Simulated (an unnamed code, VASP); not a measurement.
# AlAs in two plane-wave programs, part 2 of 2

Aim: how closely do two programs agree when they are given the same cell, functional and k mesh? The cell is taken from a series of runs on this material, whose earlier steps may have relaxed, scaled, displaced or heated it; both programs get it as it stands.

VASP 6.6.1 and the unnamed code.

So far: Starting point; VASP: zone-centre phonons, LDA, pair 1.

### Step 3. The unnamed code: zone-centre phonons, LDA, pair 1

Level of this step: the unnamed code beside VASP: Kohn-Sham DFT, plane waves, LDA (unnamed code).

The unnamed code runs on its PAW soft_1 files.

The same cell, functional (in two slightly different forms) and mesh now go to the unnamed code, which takes its cutoff from its data sets.

Contents of input.yaml:

```yaml
crystal:
  lattice:
    - [0.0880289346, 2.8180325468, 2.8180325468]
    - [2.8180325468, 0.0880289346, 2.8180325468]
    - [2.8180325468, 2.8180325468, 0.0880289346]
  atoms:
    - { symbol: Al, position: [-0.0024946397, -0.0024946397, -0.0024946397] }
    - { symbol: As, position: [0.7524946397, 0.7524946397, 0.7524946397] }
kpoints:
  mp_grid: { grid: [12, 12, 12] }
hamiltonian:
  xc: lda
  pseudopotentials: { kind: paw, paw: { folder: soft_1 }, xc_functional: pbe }
scf:
  occupations: { method: fixed }
output:
  eigenvalues: true
phonons:
  method: dfpt
  dielectric: true
  rigid_motions: translations
```

Run with:

```sh
dft run input.yaml --threads 4 --pin off --max-ram 10240MiB --backend cpu --events-out ev --progress --plain --runs-dir out
```

Numbers of over 12 decimals in the logs are rounded to 6 here.

Log:

```text
Engine: dft, x86_64-unknown-linux-gnu
Pseudopotentials: kind: paw
Pseudopotential: Al, paw, valence charge 3, recommended cutoff 420 eV (normal), soft_1/Al.paw
Pseudopotential: As, paw, valence charge 15, recommended cutoff 420 eV (normal), soft_1/As.paw
Functional definition: SPW92
  exchange = slater_x
  correlation = pw_c
Crystal: 2 atoms, lattice volume = 42.661 Å³
Basis set: ecut = 420 eV, 863 PW (Γ), exchange–correlation on 54×54×54 points (8 copies of the dense FFT grid, shifted against one another)
Bands: 13, of which v1, the nominal top of the filled ones, is band 9 counted from 1 (8 counted from 0)
Symmetry: 6 space group operations
k-points: 476 of 1728 (irreducible under 2 space group operations, time reversal used)
Non-local potential: Al, projectors of the file, l = 0: 2, l = 1: 2, l = 2: 1
Non-local potential: As, projectors of the file, l = 0: 2, l = 1: 2, l = 2: 3, l = 3: 1
PAW form: soft (Blöchl's): semilocal exchange-correlation on the pseudo side does not see the compensation charge
PAW frozen core: Al, regenerated for the run's functional, and the local potential with it (the file was generated under x = pbe(κ = 0.804, μ = 0.219515), c = pbe(β = 0.066725))
PAW frozen core: As, regenerated for the run's functional, and the local potential with it (the file was generated under x = pbe(κ = 0.804, μ = 0.219515), c = pbe(β = 0.066725))
PAW one-centre angular grid: Al, 110 points (default); XC on 64 Gauss nodes
PAW one-centre angular grid: As, 590 points (default); XC on 64 Gauss nodes
Initial density: superposition of atomic densities (chi_scale 0.1, normalization cell, long waves kept (reshape's long-wave potential 0.00 eV rms))
Initial wavefunctions: pseudopotential atomic-orbital guess
Functional: x = slater, c = lda
SCF iter   1: F=—  HF=-5287.743619 eV  |F-HF|=—  |Δ(HF+E_count)|=         —  Δρ=4.01e-2  dr2=8.14e-1  ethr=3.10e-3  ⟨swp⟩=4.5  Hψ=31865  notcnv=0  defer=845
preconditioner: auto → none  [insulator: Δε(μ)=1.657 eV  Ē_g=10.452 eV  n_scr=14 (ndim 8)  ℏωp=16.1 eV  f_vac=0.000  ε∞_Penn≈3.4]
SCF iter   2: F=—  HF=-5287.483844 eV  |F-HF|=—  |Δ(HF+E_count)|=   2.60e-1  Δρ=1.65e-2  dr2=8.61e-2  ethr=3.10e-3  ⟨swp⟩=2.1  Hψ=11676  notcnv=0  defer=816
SCF iter   3: F=—  HF=-5287.455842 eV  |F-HF|=—  |Δ(HF+E_count)|=   2.80e-2  Δρ=4.24e-3  dr2=7.76e-3  ethr=4.78e-4  ⟨swp⟩=2.4  Hψ=11161  notcnv=0  defer=888
SCF iter   4: F=—  HF=-5287.452286 eV  |F-HF|=—  |Δ(HF+E_count)|=   3.56e-3  Δρ=9.91e-4  dr2=2.34e-4  ethr=4.31e-5  ⟨swp⟩=2.0  Hψ=11422  notcnv=0  defer=948
SCF iter   5: F=—  HF=-5287.452229 eV  |F-HF|=—  |Δ(HF+E_count)|=   5.65e-5  Δρ=1.72e-4  dr2=4.80e-6  ethr=1.30e-6  ⟨swp⟩=3.0  Hψ=9088  notcnv=0  defer=948
SCF iter   6: F=—  HF=-5287.452230 eV  |F-HF|=—  |Δ(HF+E_count)|=   1.16e-7  Δρ=2.33e-5  dr2=8.92e-8  ethr=2.67e-8  ⟨swp⟩=2.0  Hψ=8387  notcnv=0
SCF iter   7: F=—  HF=-5287.452230 eV  |F-HF|=—  |Δ(HF+E_count)|=   8.72e-8  Δρ=1.78e-6  dr2=2.05e-9  ethr=4.95e-10  ⟨swp⟩=2.1  Hψ=10198  notcnv=0
SCF iter   8: F=-5287.452230 eV  HF=-5287.452230 eV  |F-HF|=2.18e-11  |Δ(HF+E_count)|=  7.64e-10  Δρ=2.89e-7  dr2=1.93e-11  ethr=1.00e-12  ⟨swp⟩=8.1  Hψ=37529  notcnv=0
SCF 1 converged in 8 iterations: F = -5287.452230 eV  dr2 = 1.93e-11
  greatest PAW one-centre occupation: 0.999 electrons in one spin orbital (limit 2), on the As atom at site 1 (counted from 0), in its partial waves of l = 2
NSCF: frozen V_eff on 5 k-points
DFPT response loops at Γ: preconditioner auto → none (the input reference at scf.mixing.eps_inf says where Resta's filter doesn't serve); β = 0.50; Broyden in place of MSR1
── the response to a field inside a basis, on 12×12×12 k-points: an SCF that follows is theirs, and a resumed run solves both again ──
Bands: 10, of which v1, the nominal top of the filled ones, is band 9 counted from 1 (8 counted from 0)
k-points: 182 of 1728 (time reversal used)
Initial density: handed on by an earlier stage of this run
Initial wavefunctions: pseudopotential atomic-orbital guess (no wavefunctions were taken with the density)
Eigensolver: Dense (182 Hₖ)
SCF iter   1: F=—  HF=-5287.451093 eV  |F-HF|=—  |Δ(HF+E_count)|=         —  Δρ=7.88e-5  dr2=8.74e-7  ethr=1.00e-1
preconditioner: auto → none  [insulator: Δε(μ)=1.140 eV  Ē_g=7.862 eV  n_scr=14 (ndim 8)  ℏωp=16.1 eV  f_vac=0.000  ε∞_Penn≈5.2]
SCF iter   2: F=—  HF=-5287.451093 eV  |F-HF|=—  |Δ(HF+E_count)|=   6.91e-8  Δρ=4.33e-5  dr2=3.02e-7  ethr=4.86e-9
SCF iter   3: F=-5287.451093 eV  HF=-5287.451093 eV  |F-HF|=2.95e-8  |Δ(HF+E_count)|=   1.01e-7  Δρ=9.19e-6  dr2=2.41e-8  ethr=1.68e-9
SCF 1 converged in 3 iterations: F = -5287.451093 eV  dr2 = 2.41e-8
DFPT response loops at Γ: mixed as the last ones told, above
SCF converged after 8 iterations
Free energy (F): -5287.452230 eV
Harris-Foulkes:  -5287.452230 eV  (|F-HF|=2.18e-11)
Internal energy: -5287.452230 eV  (E = F + TS)
E sigma→0 (E₀):  -5287.452230 eV
Fermi energy:    6.699164 eV
--- Per-component energies (eV) ---
  E_band       = -266.327166
  E_kinetic    = 123.125574
  E_local      = -2339.349461  (includes V_loc(G=0)·N_el)
  E_nonlocal   = -378.677840
  E_hartree    = 1277.779194
  E_xc         = -108.629373
  E_vxc        = -104.783502  (∫ρ·V_xc dr)
  E_paw        = -2377.660661  (= ΣΔE_a)
  E_vpaw       = -122.200190  (= ΣTr[D̂ρ^β])
  E_aug_tail   = -0.000010  (compensation charges beyond the density's cutoff)
  E_ewald      = -1486.170598
  E_core_change = 2.130946  (= ΣΔE_core)
  E_smearing   = -0.000000  (= −TS)
  E_closure    = -0.000000  (closes the sum)
  Σ components = -5287.452230   (vs F -5287.452230, Δ=0.00e0)
--- Band table (eV; the first three rows and the last of 476) ---
  k-point 0: bands = [... 5 lower, -5.7232, 6.2220, 6.6992, 6.6992, 8.7314, 10.6924, 11.1078, 11.1078]
  k-point 1: bands = [... 5 lower, -5.6476, 5.8097, 6.2383, 6.6070, 9.1649, 10.9148, 11.2132, 11.2529]
  k-point 2: bands = [... 5 lower, -5.4268, 4.4694, 6.0170, 6.3845, 9.3560, 11.1252, 11.5408, 12.1308]
  k-point 475: bands = [... 5 lower, -4.3220, 0.5459, 5.9303, 5.9303, 9.2189, 11.4981, 11.4981, 14.5121]
--- Phonons (Γ-DFPT): 2 representative perturbations + reference, on 476 of 1728 k-points (Σ response iterations 6) ---
  k mesh reduced under 2 symmetry operations, with k and −k counted as one. Each operation leaves every solved perturbation unchanged. A smaller set is not considered because the run solves the response to a homogeneous field
  ASR residual: 1.169e-4 → 0.000e0 eV/Å²; symmetrization residual: 4.582e-7 eV/Å²
  ASR residual per site (eV/Å²): 4.07e-5 1.17e-4
  Γ frequencies (cm⁻¹): 0.00 0.00 0.00 372.49 377.61 377.61
  ε∞ (high-frequency dielectric tensor):
        9.302550     0.123145     0.123145
        0.123145     9.302550     0.123145
        0.123145     0.123145     9.302550
  ε⁰ (static dielectric tensor: ions relaxed, cell fixed):
       11.161811     0.237393     0.237393
        0.237393    11.161811     0.237393
        0.237393     0.237393    11.161811
  ε⁰ − ε∞ (ionic part):
        1.859261     0.114248     0.114248
        0.114248     1.859261     0.114248
        0.114248     0.114248     1.859261
  softest optical mode at Γ: 372.49 cm⁻¹; the repairs (sum rule, projections) moved no ω² at Γ by more than (0.75 cm⁻¹)²
  Born effective charges Z* (e; rows j = field, columns β = displacement):
    site 0:
         2.12311    0.05446    0.05446
         0.05446    2.12311    0.05446
         0.05446    0.05446    2.12311
    site 1:
        -2.12311   -0.05446   -0.05446
        -0.05446   -2.12311   -0.05446
        -0.05446   -0.05446   -2.12311
  Z* charge neutrality: 2.828e-3 e pre-enforcement
  solved inside a basis spanned on kpoints, on 12×12×12 k-points, its susceptibility summed on 16×16×16: ε∞ is read to err by 3.3e-2, Z* by 1.8e-2 e (field_mesh: kpoints solves on kpoints); Z* is corrected for what the basis lacks
  optical modes at Γ without the LO–TO term, one row a degenerate level:
      ω (cm⁻¹)  modes    IR ((D/Å)²/amu)
        372.49      1             5.7940
        377.61      2             9.9536
  optical modes at Γ + LO–TO along q̂ = [1.0000, 0.0000, 0.0000]:
      ω (cm⁻¹)  modes    IR ((D/Å)²/amu)
        374.22      1             5.5420
        377.61      1             4.9768
        411.71      1             5.2288
  optical modes at Γ + LO–TO along q̂ = [0.0000, 1.0000, 0.0000]:
      ω (cm⁻¹)  modes    IR ((D/Å)²/amu)
        374.22      1             5.5420
        377.61      1             4.9768
        411.71      1             5.2288
  optical modes at Γ + LO–TO along q̂ = [0.0000, 0.0000, 1.0000]:
      ω (cm⁻¹)  modes    IR ((D/Å)²/amu)
        374.22      1             5.5420
        377.61      1             4.9768
        411.71      1             5.2288
```

Elapsed: 93 s, on 4 threads of Intel Xeon at 2.50GHz (Skylake/Cascade Lake), shared host; peak memory 1.2 GiB.

### Step 4. Comparison

Known differences besides the potentials themselves: the two LDA forms differ slightly; fixed occupations in the unnamed code, narrow Gaussian smearing in VASP; VASP's response is taken on the typed mesh, the unnamed code refines its own for the field response alone; the data sets hold 18 valence electrons in the unnamed code (on its PAW soft_1 files) and 8 in VASP; the cutoff is 420 eV in the unnamed code and 500 eV in VASP; VASP's log shows a relativistic correction to its local exchange, the unnamed code's none. Total energies have different zeros and are not compared.

Compared:

```
                                     quantity  unnamed  VASP  difference
                                        ε∞ xx    9.30   9.35     -0.48 %
                                        ε∞ yy    9.30   9.35     -0.48 %
                                        ε∞ zz    9.30   9.35     -0.48 %
Born charge of Al1 (mean of the diagonal) (e)    2.12   2.10       +0.02
Born charge of As2 (mean of the diagonal) (e)   -2.12  -2.10       -0.02
                        optical mode 1 (cm⁻¹)   372.5  375.2     -0.73 %
                   optical mode 2 to 3 (cm⁻¹)   377.6  380.4     -0.72 %
```

Modes are paired by rising frequency, not by their patterns, so a pair may set unlike modes beside each other; they are those without the splitting of longitudinal modes.

### Step 5. VASP: zone-centre phonons, LDA, pair 2

Second derivatives magnify differences that forces hide, and they need a tight electronic threshold. The cell compared in this pair holds 43.30 Å³, against 42.66 Å³ for the pair before.

Contents of INCAR:

```
SYSTEM = AlAs
PREC = Accurate
ENCUT = 500
EDIFF = 1E-08
NELM = 120
ISMEAR = 0
SIGMA = 0.01
LREAL = .FALSE.
ALGO = Normal
GGA = CA
NBANDS = 10
LORBIT = 11
LWAVE = .FALSE.
LCHARG = .FALSE.
ISIF = 2
IBRION = 8
LEPSILON = .TRUE.
LASPH = .TRUE.
GGA_COMPAT = .FALSE.
EFERMI = MIDGAP
KPAR = 2
```

Contents of POSCAR:

```
AlAs
1.0
    0.0584129103      2.8165608897      2.8165608897
    2.8165608897      0.0584129103      2.8165608897
    2.8165608897      2.8165608897      0.0584129103
Al As
1 1
Direct
    0.9983668933      0.9983668933      0.9983668933
    0.7516331067      0.7516331067      0.7516331067
```

Contents of KPOINTS:

```
Automatic mesh
0
Gamma
12 12 12
0 0 0
```

Potentials, in the order of the species: Al and As (LDA family, release 64).

Run with:

```sh
mpirun -np 2 vasp_std
```

Log:

```text
[... set-up lines as in an earlier step ...]
 entering main loop
       N       E                     dE             d eps       ncg     rms          rms(c)
DAV:   1     0.134003405736E+02    0.13400E+02   -0.29828E+03  3820   0.583E+02
DAV:   2    -0.991897615070E+01   -0.23319E+02   -0.22290E+02  4958   0.913E+01
DAV:   3    -0.108225451026E+02   -0.90357E+00   -0.90228E+00  4686   0.188E+01
DAV:   4    -0.108283694661E+02   -0.58244E-02   -0.58240E-02  4500   0.180E+00
[...]
DAV:  11    -0.104935094236E+02   -0.14344E-05   -0.29882E-06  4580   0.106E-02    0.732E-03
DAV:  12    -0.104935090198E+02    0.40380E-06   -0.14099E-06  4086   0.494E-03    0.534E-04
DAV:  13    -0.104935090259E+02   -0.60459E-08   -0.57031E-08  4578   0.152E-03
   1 F= -.10493509E+02 E0= -.10493509E+02  d E =0.000000E+00
 Linear response reoptimize wavefunctions to high precision
DAV:   1    -0.104935090265E+02   -0.59657E-09   -0.15885E-09  4094   0.240E-04
DAV:   2    -0.104935090265E+02   -0.36266E-10   -0.92159E-11  2094   0.622E-05
 Linear response G [H, r] |phi>, progress :
  Direction:   1
[...]
RMM:   9    -0.589176101562E-02   -0.98195E-08    0.76877E-08 16900   0.192E-05    0.366E-06
 first order change of Fermi-energy   0.26883E+00
 force on displaced ion       1 direction 1 : -10.143   0.082   0.082
 Born effective charge ion    1 direction 1 :   2.104   0.037   0.037
 Linear response progress:
  Degree of freedom:   2/  2
       N       E                     dE             d eps       ncg     rms          rms(c)
RMM:   1    -0.460556346412E-01   -0.46056E-01    0.84290E-02 21976   0.118E+00
RMM:   2    -0.461717215734E-01   -0.11609E-03   -0.84655E-04 15219   0.200E-01    0.904E-02
RMM:   3    -0.463335188656E-01   -0.16180E-03   -0.67425E-05 15741   0.452E-02    0.509E-02
RMM:   4    -0.467251205268E-01   -0.39160E-03   -0.58273E-05 15416   0.403E-02    0.677E-03
[...]
RMM:   9    -0.467138355657E-01    0.51911E-07   -0.62877E-08 17053   0.290E-05    0.746E-06
RMM:  10    -0.467138572052E-01   -0.21640E-07   -0.73650E-08 17283   0.162E-05    0.244E-06
RMM:  11    -0.467138574400E-01   -0.23478E-09   -0.72632E-08 15237   0.113E-05    0.901E-07
 first order change of Fermi-energy  -0.26850E+00
 force on displaced ion       2 direction 1 : -10.146   0.082   0.082
 Born effective charge ion    2 direction 1 :  -2.109  -0.036  -0.036
 Born effective charges drift removed
 Linear response finished
```

Parts of OUTCAR (step 5):

```text
  Total        0.7443308      0.7443308      0.7443308     -0.3191245     -0.3191245     -0.3191245
  in kB       27.5430530     27.5430530     27.5430530    -11.8088141    -11.8088141    -11.8088141
  external PRESSURE =      27.5430530 kB  Pullay stress =       0.0000000 kB

 POSITION                                       TOTAL-FORCE (eV/Angst)
 -----------------------------------------------------------------------------------
      5.68224      5.68224      5.68224        -0.003023     -0.003023     -0.003023
      4.27795      4.27795      4.27795         0.003023      0.003023      0.003023
 -----------------------------------------------------------------------------------
    total drift:                               -0.000000     -0.000000     -0.000000

 MACROSCOPIC STATIC DIELECTRIC TENSOR (including local field effects in DFT)
 ------------------------------------------------------
           9.366664     0.082706     0.082706
           0.082706     9.366664     0.082706
           0.082706     0.082706     9.366664
 ------------------------------------------------------

 MACROSCOPIC STATIC DIELECTRIC TENSOR IONIC CONTRIBUTION
 ------------------------------------------------------
           1.830356     0.079760     0.079760
           0.079760     1.830356     0.079760
           0.079760     0.079760     1.830356
 ------------------------------------------------------

[... 1 part as in an earlier step ...]

[... 1 further part left out ...]
```

### Step 6. The unnamed code: zone-centre phonons, LDA, pair 2

The same cell, functional (in two slightly different forms) and mesh now go to the unnamed code, which takes its cutoff from its data sets.

The cell is taken from a series of runs on this material, whose earlier steps may have relaxed, scaled, displaced or heated it; both programs get it as it stands.

input.yaml, the sections that differ from step 3:

```yaml
crystal:
  lattice:
    - [0.0584129103, 2.8165608897, 2.8165608897]
    - [2.8165608897, 0.0584129103, 2.8165608897]
    - [2.8165608897, 2.8165608897, 0.0584129103]
  atoms:
    - { symbol: Al, position: [-0.0016331067, -0.0016331067, -0.0016331067] }
    - { symbol: As, position: [0.7516331067, 0.7516331067, 0.7516331067] }
# kpoints, hamiltonian, scf, output, phonons: as in step 3
```

Run with:

```sh
dft run input.yaml --threads 4 --pin off --max-ram 10240MiB --backend cpu --events-out ev --progress --plain --runs-dir out
```

Log:

```text
[...]
Crystal: 2 atoms, lattice volume = 43.298 Å³
Basis set: ecut = 420 eV, 875 PW (Γ), exchange–correlation on 54×54×54 points (8 copies of the dense FFT grid, shifted against one another)
Bands: 13, of which v1, the nominal top of the filled ones, is band 9 counted from 1 (8 counted from 0)
Symmetry: 6 space group operations
k-points: 476 of 1728 (irreducible under 2 space group operations, time reversal used)
[...]
optical modes at Γ + LO–TO along q̂ = [1.0000, 0.0000, 0.0000]:
      ω (cm⁻¹)  modes    IR ((D/Å)²/amu)
[...]
optical modes at Γ + LO–TO along q̂ = [0.0000, 1.0000, 0.0000]:
      ω (cm⁻¹)  modes    IR ((D/Å)²/amu)
[...]
406.18      1             5.2642
  optical modes at Γ + LO–TO along q̂ = [0.0000, 0.0000, 1.0000]:
      ω (cm⁻¹)  modes    IR ((D/Å)²/amu)
        368.71      1             5.4748
        371.72      1             5.1003
        406.18      1             5.2642
[key lines of the parts left out:]
SCF converged after 8 iterations
Free energy (F): -5287.476789 eV
Fermi energy:    6.469193 eV
```

Wall time 86 s (4 threads of Intel Xeon at 2.50GHz (Skylake/Cascade Lake), shared host); peak memory 1.2 GiB.

### Step 7. Comparison

What differs besides the data sets and the points named for the pairs above, as far as they apply: the data sets hold 18 valence electrons in the unnamed code (on its PAW soft_1 files) and 8 in VASP. Total energies have different zeros and are not compared.

Both answers:

```
                                     quantity  unnamed  VASP  difference
                                        ε∞ xx    9.32   9.37     -0.47 %
                                        ε∞ yy    9.32   9.37     -0.47 %
                                        ε∞ zz    9.32   9.37     -0.47 %
Born charge of Al1 (mean of the diagonal) (e)    2.13   2.11       +0.02
Born charge of As2 (mean of the diagonal) (e)   -2.13  -2.11       -0.02
                        optical mode 1 (cm⁻¹)   367.2  369.9     -0.71 %
                   optical mode 2 to 3 (cm⁻¹)   371.7  374.4     -0.72 %
```

Modes are paired by rising frequency, not by their patterns, so a pair may set unlike modes beside each other; they are those without the splitting of longitudinal modes.

### Step 8. What came out

```
r.m.s. difference of the optical zone-centre modes, each program's sorted by frequency (zone-centre phonons, LDA, pair 1) : 2.7 cm⁻¹
difference in optical mode 1 (zone-centre phonons, LDA, pair 1)                                                           : -0.7 %
r.m.s. difference of the optical zone-centre modes, each program's sorted by frequency (zone-centre phonons, LDA, pair 2) : 2.7 cm⁻¹
difference in optical mode 2 to 3 (zone-centre phonons, LDA, pair 2)                                                      : -0.7 %
```

What this shows: The r.m.s. difference of the optical zone-centre modes, each program's sorted by frequency is 2.7 cm⁻¹ (zone-centre phonons, LDA, pair 1). The data sets hold unlike numbers of valence electrons (18 in the unnamed code and 8 in VASP), so part of the differences may come from the potentials. Among the rows given in per cent, the largest difference of the zone-centre phonons, LDA, pair 1 pair is in optical mode 1, -0.7 %. Among the rows given in per cent, the largest difference of the zone-centre phonons, LDA, pair 2 pair is in optical mode 2 to 3, -0.7 %. How closely two codes agree says nothing of how well the functional describes the real material.

[Lines on the potential files, build, host, timing and source positions are cut from VASP's logs without a mark.]

[Logs are printed without paths, hosts, clocks, repeated set-up lines and the standing remarks that a program may print on its own settings, such as how far it seeks lower states.]

[Hosts, paths, dates, database ids (printed as entryN), source tags and the programs' standing remarks are cut or masked in the printed files.]

[VASP runs that did not converge can be left out without a line of their own.]
